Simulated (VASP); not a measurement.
# YCo2Ge2: pressure against volume, fitted and tested on a withheld row

System: YCo2Ge2, 1 Y, 2 Co and 2 Ge in the cell, space group I4/mmm. From the study “YCo2Ge2: structure and properties in VASP”.

Method: LDA, zero-moment start; plane waves and PAW (Y_sv, Co, Ge_d) (VASP 6.6.1). Settings shared by all rows: PAW datasets (Y_sv, Co, Ge_d), PAW release LDA 64, 7×7×7 k-mesh, ENCUT 410 eV, ISMEAR 1, SIGMA 0.2 eV. At LDA the magnetic starts gave no state below the non-magnetic one; other levels were not tested for magnetism. Spin-orbit coupling is left out; it would split some degenerate bands. With an odd electron count and no spin the cell is a metal by construction. Modes at Γ alone can't show that the crystal is stable at other wave vectors. No search among competing phases was made, and a listed structure need not be the one stable at ambient conditions. All values are for a static lattice at zero temperature.

Each row is one run; the cell is scaled evenly and the fractional positions agree within 0.0002.

Results; the value marked ? is withheld:

| volume (Å³/atom) | pressure (GPa) |
| --- | --- |
| 13.923 | 11.78 |
| 14.22 | 7.35 |
| 14.516 | ? |
| 14.812 | 0.03 |
| 15.108 | -3.08 |
| 15.405 | -5.84 |
| 15.701 | -8.31 |

What pressure should the row at volume = 14.516 Å³/atom hold? Fit a suitable law to the other rows.

**Law.** The bulk modulus is B = −dP/d ln V, and it changes with volume, so the pressure is fitted as a parabola in u = ln(V/14.812). In symbols, P = c0 + c1 u + c2 u², with pressure in GPa.

**Fit.** Least squares on 6 rows gives c0 = 0.021495, c1 = -165.244 and c2 = 389.939.

| volume (Å³/atom) | u | computed | fit | computed − fit |
| --- | --- | --- | --- | --- |
| 13.923 | -0.061896 | 11.78 | 11.743 | 0.037 |
| 14.22 | -0.040788 | 7.35 | 7.410 | -0.060 |
| 14.812 | 0 | 0.03 | 0.021 | 0.009 |
| 15.108 | 0.019787 | -3.08 | -3.095 | 0.015 |
| 15.405 | 0.039254 | -5.84 | -5.864 | 0.024 |
| 15.701 | 0.058287 | -8.31 | -8.285 | -0.025 |

At V = 14.812, where u = 0, the slope gives B = −dP/d ln V = 165 GPa. The fit crosses zero pressure at u = 1.3e-4, V = 14.81 Å³/atom.

Shape and fractional positions are held, so this modulus can lie above that of a cell free to relax.

**Prediction.** At volume = 14.516 Å³/atom, u = -0.020186, so the law predicts 3.516 GPa. The computed value is 3.47 GPa, 0.046 below the prediction (1.3 % of it). The row lies between fitted rows, so this is an interpolation. The miss is 1.4 times the rms residual of the fit, 0.033.

Measured cost of this study's runs, whether or not they are used above (VASP, SCF, LDA, spin-polarised, YCo2Ge2, 5 atoms, k-mesh 7×7×7, cutoff 410 eV): 6 runs, 27 to 29 s each, on 8 MPI ranks of Intel Xeon Platinum 8375C at 2.90GHz (Ice Lake), shared host.

[Hosts, paths, dates, database ids (printed as entryN), source tags and the programs' standing remarks are cut or masked in the printed files.]

[A measured line is paired with the nearest computed mode of its activity, which favours agreement.]

[In band tables of VASP the shares of atoms and orbitals are scaled to a sum of 1 inside the atoms' spheres.]
